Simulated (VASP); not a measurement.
# Ti3In (Fm-3m) in VASP: notebook, part 2 of 2

VASP 6.6.1. Earlier steps stand in the parts before.

### 3 Relaxation of cell and atoms, r2SCAN

This run uses another cell than the first one, of 18.31 Å³/atom.

File POSCAR:

```
Ti3In
1.0
    0.0000000000      3.3210580000      3.3210580000
    3.3210580000      0.0000000000      3.3210580000
    3.3210580000      3.3210580000      0.0000000000
Ti In
3 1
Direct
    0.7500000000      0.7500000000      0.7500000000
    0.0000000000      0.0000000000      0.0000000000
    0.2500000000      0.2500000000      0.2500000000
    0.5000000000      0.5000000000      0.5000000000
```

File INCAR.step1:

```
SYSTEM = Ti3In
PREC     = Accurate       ! precision mode
ENCUT    = 600            ! plane-wave cutoff, eV
ISMEAR   = -1             ! smearing method
SIGMA    = 0.05           ! smearing width, eV
LREAL    = .False.        ! projectors in reciprocal space
LASPH    = .True.         ! aspherical terms in the spheres
NELM     = 60             ! most SCF steps
GGA      = PE             ! functional
ALGO     = Normal         ! electronic algorithm
EDIFF    = 1E-4           ! SCF threshold, eV
LWAVE    = .True.         ! write WAVECAR
LCHARG   = .False.        ! write CHGCAR
```

File INCAR.step2:

```
SYSTEM = Ti3In
PREC     = Accurate       ! precision mode
ENCUT    = 600            ! plane-wave cutoff, eV
EDIFF    = 1E-6           ! SCF threshold, eV
ISMEAR   = -1             ! smearing method
SIGMA    = 0.05           ! smearing width, eV
LREAL    = .False.        ! projectors in reciprocal space
LASPH    = .True.         ! aspherical terms in the spheres
NELM     = 60             ! most SCF steps
ALGO     = Normal         ! electronic algorithm
ISIF     = 3              ! what is computed and relaxed
LWAVE    = .False.        ! write WAVECAR
LCHARG   = .False.        ! write CHGCAR
METAGGA  = R2SCAN         ! meta-GGA
LMIXTAU  = .True.       
IBRION   = 2              ! ionic algorithm
NSW      = 80             ! ionic steps
EDIFFG   = -0.03          ! ionic threshold
ISTART   = 1
```

File KPOINTS:

```
Automatic mesh
0
Gamma
  7 7 7
  0 0 0
```

Potentials or basis: VASP PAW PBE potentials, release 64 (Ti_sv, In_d).

Run with:

```console
$ cat potpaw_PBE.64/Ti_sv/POTCAR potpaw_PBE.64/In_d/POTCAR > POTCAR
$ cp INCAR.step1 INCAR
$ mpirun -np 1 vasp_std > vasp.out
$ cp INCAR.step2 INCAR
$ mpirun -np 1 vasp_std > vasp.out
```

OUTCAR:

```text
SYSTEM = Ti3In
   PREC = Accurate
   ENCUT = 600
   EDIFF = 1E-6
   ISMEAR = -1
   LREAL = .False.
   LASPH = .True.
   NELM = 60
   ISIF = 3
   METAGGA = R2SCAN
   IBRION = 2
   NSW = 80
   EDIFFG = -0.03
   ISTART = 1

 ion  position               nearest neighbor table
   1  0.750  0.750  0.750-   4 2.88   4 2.88   4 2.88   2 2.88   2 2.88   2 2.88   4 2.88   2 2.88

   2  0.000  0.000  0.000-   1 2.88   1 2.88   1 2.88   3 2.88   3 2.88   3 2.88   3 2.88   1 2.88
                             4 3.32   4 3.32   4 3.32   4 3.32   4 3.32   4 3.32
   3  0.250  0.250  0.250-   2 2.88   2 2.88   2 2.88   4 2.88   4 2.88   4 2.88   4 2.88   2 2.88

   4  0.500  0.500  0.500-   3 2.88   3 2.88   3 2.88   1 2.88   1 2.88   1 2.88   3 2.88   1 2.88
                             2 3.32   2 3.32   2 3.32   2 3.32   2 3.32   2 3.32

  LATTYP: Found a face centered cubic cell.
 ALAT       =     6.6421160000

  Lattice vectors:

 A1 = (   0.0000000000,   3.3210580000,   3.3210580000)
 A2 = (   3.3210580000,   0.0000000000,   3.3210580000)
 A3 = (   3.3210580000,   3.3210580000,   0.0000000000)

Analysis of symmetry for initial positions (statically):
=====================================================================
 Subroutine PRICEL returns:
 Original cell was already a primitive cell.

 Routine SETGRP: Setting up the symmetry group for a
 face centered cubic supercell.

 Subroutine GETGRP returns: Found 48 space group operations
 (whereof 48 operations were pure point group operations)
 out of a pool of 48 trial point group operations.

The static configuration has the point symmetry O_h .

Analysis of symmetry for dynamics (positions and initial velocities):
=====================================================================
 Subroutine PRICEL returns:
 Original cell was already a primitive cell.

 Routine SETGRP: Setting up the symmetry group for a
 face centered cubic supercell.

 Subroutine GETGRP returns: Found 48 space group operations
 (whereof 48 operations were pure point group operations)
 out of a pool of 48 trial point group operations.

The dynamic configuration has the point symmetry O_h .

 Subroutine INISYM returns: Found 48 space group operations
 (whereof 48 operations are pure point group operations),
 and found     1 'primitive' translations

----------------------------------------------------------------------------------------

                                     Primitive cell

  volume of cell :      73.2587

  direct lattice vectors                    reciprocal lattice vectors
     0.000000000  3.321058000  3.321058000    -0.150554432  0.150554432  0.150554432
     3.321058000  0.000000000  3.321058000     0.150554432 -0.150554432  0.150554432
     3.321058000  3.321058000  0.000000000     0.150554432  0.150554432 -0.150554432

  length of vectors
     4.696685265  4.696685265  4.696685265     0.260767925  0.260767925  0.260767925

  position of ions in fractional coordinates (direct lattice)
     0.750000000  0.750000000  0.750000000
     0.000000000  0.000000000  0.000000000
     0.250000000  0.250000000  0.250000000
     0.500000000  0.500000000  0.500000000

  ion indices of the primitive-cell ions
   primitive index   ion index
                 1           1
                 2           2
                 3           3
                 4           4

----------------------------------------------------------------------------------------

 KPOINTS: Automatic mesh

Automatic generation of k-mesh.
 Grid dimensions read from file:
 generate k-points for:    7    7    7

 Generating k-lattice:

  Cartesian coordinates                     Fractional coordinates (reciprocal lattice)
    -0.021507776  0.021507776  0.021507776     0.142857143  0.000000000  0.000000000
     0.021507776 -0.021507776  0.021507776     0.000000000  0.142857143  0.000000000
     0.021507776  0.021507776 -0.021507776     0.000000000  0.000000000  0.142857143

  Length of vectors
     0.037252561  0.037252561  0.037252561

  Shift w.r.t. Gamma in fractional coordinates (k-lattice)
     0.000000000  0.000000000  0.000000000

 Subroutine IBZKPT returns following result:
 ===========================================

 Found     20 irreducible k-points:

 Following reciprocal coordinates:
            Coordinates               Weight
  0.000000  0.000000  0.000000      1.000000
  0.142857  0.000000  0.000000      8.000000
  0.285714  0.000000  0.000000      8.000000
  0.428571  0.000000  0.000000      8.000000
  0.142857  0.142857  0.000000      6.000000
  0.285714  0.142857  0.000000     24.000000
[... 12 lines left out ...]
 -0.428571  0.428571  0.142857     24.000000
 -0.285714  0.428571  0.142857     24.000000
   k-points           NKPTS =     20   k-points in BZ     NKDIM =     20   number of bands    NBANDS=     29
   number of dos      NEDOS =    301   number of ions     NIONS =      4
   total plane-waves  NPLWV =  64000
   dimension x,y,z NGX =    40 NGY =   40 NGZ =   40
   dimension x,y,z NGXF=    80 NGYF=   80 NGZF=   80
   ions per type =               3   1
   NGX,Y,Z   is equivalent  to a cutoff of  14.16, 14.16, 14.16 a.u.
   NGXF,Y,Z  is equivalent  to a cutoff of  28.32, 28.32, 28.32 a.u.
 SYSTEM =  Ti3In
   PREC   = accura    normal or accurate (medium, high low for compatibility)
   ISTART =      1    job   : 0-new  1-cont  2-samecut
   ICHARG =      0    charge: 1-file 2-atom 10-const
   ISPIN  =      1    spin polarized calculation?
   LNONCOLLINEAR =      F non collinear calculations
   LSORBIT =      F    spin-orbit coupling
   LASPH  =      T    aspherical Exc in radial PAW
   ENCUT  =  600.0 eV  44.10 Ry    6.64 a.u.   9.38  9.38  9.38*2*pi/ulx,y,z
   NELM   =     60;   NELMIN=  2; NELMDL=  0     # of ELM steps
   EDIFF  = 0.1E-05   stopping-criterion for ELM
   LREAL  =      F    real-space projection
   EDIFFG = -.3E-01   stopping-criterion for IOM
   NSW    =     80    number of steps for IOM
   IBRION =      2    ionic relax: 0-MD 1-quasi-New 2-CG
   NFREE  =      1    steps in history (QN), initial steepest desc. (CG)
   ISIF   =      3    stress and relaxation
   ISYM   =      2    0-nonsym 1-usesym 2-fastsym
   POTIM  = 0.5000    time-step for ionic-motion
   TEBEG  =    0.0;   TEEND  =   0.0 temperature during run
   PSTRESS=    0.0 pullay stress
   NELECT =      49.0000    total number of electrons
   NUPDOWN=      -1.0000    fix difference up-down
   EMIN   =  10.00;   EMAX   =-10.00  energy-range for DOS
   EFERMI =   0.00;   METHOD = LEGACY
   ISMEAR =    -1;   SIGMA  =   0.05  broadening in eV -4-tet -1-fermi 0-gaus
   EFERMI_NEDOS =   21; number of points for ismear=-14 and -15
   IALGO  =     38    algorithm
   IMIX   =      4    mixing-type and parameters
     AMIX     =   0.40;   BMIX     =  1.00
     AMIX_MAG =   1.60;   BMIX_MAG =  1.00
  volume/ion in A,a.u.               =      18.31       123.59
  Fermi-wavevector in a.u.,A,eV,Ry     =   1.431706  2.705531 27.888964  2.049781
  Thomas-Fermi vector in A             =   2.551413
   LORBIT       =      0    0 simple, 1 ext, 2 COOP (PROOUT), +10 PAW based schemes
   METAGGA = R2SCAN    functional components
   LHFCALC =     F    Hartree Fock is set to
   AEXX    =    0.0000 exact exchange contribution
   IVDW    =     0    specifies the selected vdW correction
   LEPSILON=     F    determine dielectric tensor
   LRPA    =     F    only Hartree local field effects (RPA)
 conjugate gradient relaxation of ions
 non-spin polarized calculation
  energy-cutoff  :      600.00
  volume of cell :       73.26
 maximum number of plane-waves:      2463
 NGX is ok and might be reduce to    40
   NGX = 19   NGY = 19   NGZ = 19

--------------------------------------- Ionic step        1  -------------------------------------------

 number of electron      48.9999995 magnetization

 Free energy of the ion-electron system (eV)
  ---------------------------------------------------
  ext. energy  EPLUGINS =         0.00000000
  ---------------------------------------------------
  free energy    TOTEN  =       -61.65775477 eV

  energy without entropy =      -61.59613902  energy(sigma->0) =      -61.62694690

------------------------ aborting loop because EDIFF is reached ----------------------------------------

  FORCE on cell =-STRESS in cart. coord.  units (eV):
  Direction    XX          YY          ZZ          XY          YZ          ZX
  --------------------------------------------------------------------------------------
  -------------------------------------------------------------------------------------
  Total       -0.8636535     -0.8636535     -0.8636535      0.0000000     -0.0000000      0.0000000
  in kB      -18.8882085    -18.8882085    -18.8882085      0.0000000     -0.0000000      0.0000000
  external PRESSURE =     -18.8882085 kB  Pullay stress =       0.0000000 kB
[... 61 lines left out ...]
  energy  without entropy=      -61.5995020141  energy(sigma->0) =      -61.62971487

--------------------------------------- Ionic step        3  -------------------------------------------

 number of electron      48.9999994 magnetization

 Free energy of the ion-electron system (eV)
  ---------------------------------------------------
  ext. energy  EPLUGINS =         0.00000000
  ---------------------------------------------------
  free energy    TOTEN  =       -61.66518479 eV

  energy without entropy =      -61.60424291  energy(sigma->0) =      -61.63471385

 E-fermi :   8.8280     XC(G=0): -12.4938

 val. band max:        8.8196683820   @ k =   0.0000   0.0000   0.0000
 cond. band min:       8.8327111390   @ k =   0.1429   0.1429   0.0000
 fundamental gap:      0.0130427570
 Fermi energy:         8.8280118469

 k-point     1 :       0.0000    0.0000    0.0000
  band No.  band energies     occupation
      1     -50.3065      2.00000
      2     -50.2643      2.00000
      3     -49.9271      2.00000
      4     -25.5526      2.00000
      5     -25.5525      2.00000
      6     -25.5525      2.00000
[... 660 lines left out ...]
  FREE ENERGIE OF THE ION-ELECTRON SYSTEM (eV)
  ---------------------------------------------------
  free  energy   TOTEN  =       -61.6651847850 eV

  energy  without entropy=      -61.6042429077  energy(sigma->0) =      -61.63471385

 reached required accuracy - stopping structural energy minimisation
```

Wall time 20 min (1 thread of Intel Xeon 8259CL, shared host); peak memory 0.3 GiB.

Results:

```
Free energy                           : -61.6652 eV
Relaxed volume                        : 18.00 Å³/atom
Relaxed cell                          : a = 4.670 Å, b = 4.670 Å, c = 4.670 Å, α = 60.00°, β = 60.00°, γ = 60.00°
Space group after relaxing (to 0.1 Å) : Fm-3m (No. 225)
Energy gained by relaxing             : 1.9 meV/atom
Ionic steps                           : 3
Pressure after relaxing               : 0.0 GPa
Band gap on the k mesh                : zero (an odd number of electrons rules out a gap without spin polarisation)
```

Step by step:
```tsv
step	energy change (eV)	largest force (eV/Å)	pressure (GPa)	volume (Å³)
1	0.0000	0.0000	-1.89	73.26
2	-0.0022	0.0000	1.74	70.99
3	-0.0074	0.0000	0.02	72.01
```

Final structure:
```xyz
4
Lattice="0.0000 3.3021 3.3021 3.3021 0.0000 3.3021 3.3021 3.3021 0.0000" Properties=species:S:1:pos:R:3 pbc="T T T"
Ti    4.9531    4.9531    4.9531
Ti    0.0000    0.0000    0.0000
Ti    1.6510    1.6510    1.6510
In    3.3021    3.3021    3.3021
```

Caveat: the PAW data sets were made with another functional, which shifts forces and pressure a little; spin-orbit coupling is left out, which moves the levels of the heavy elements.
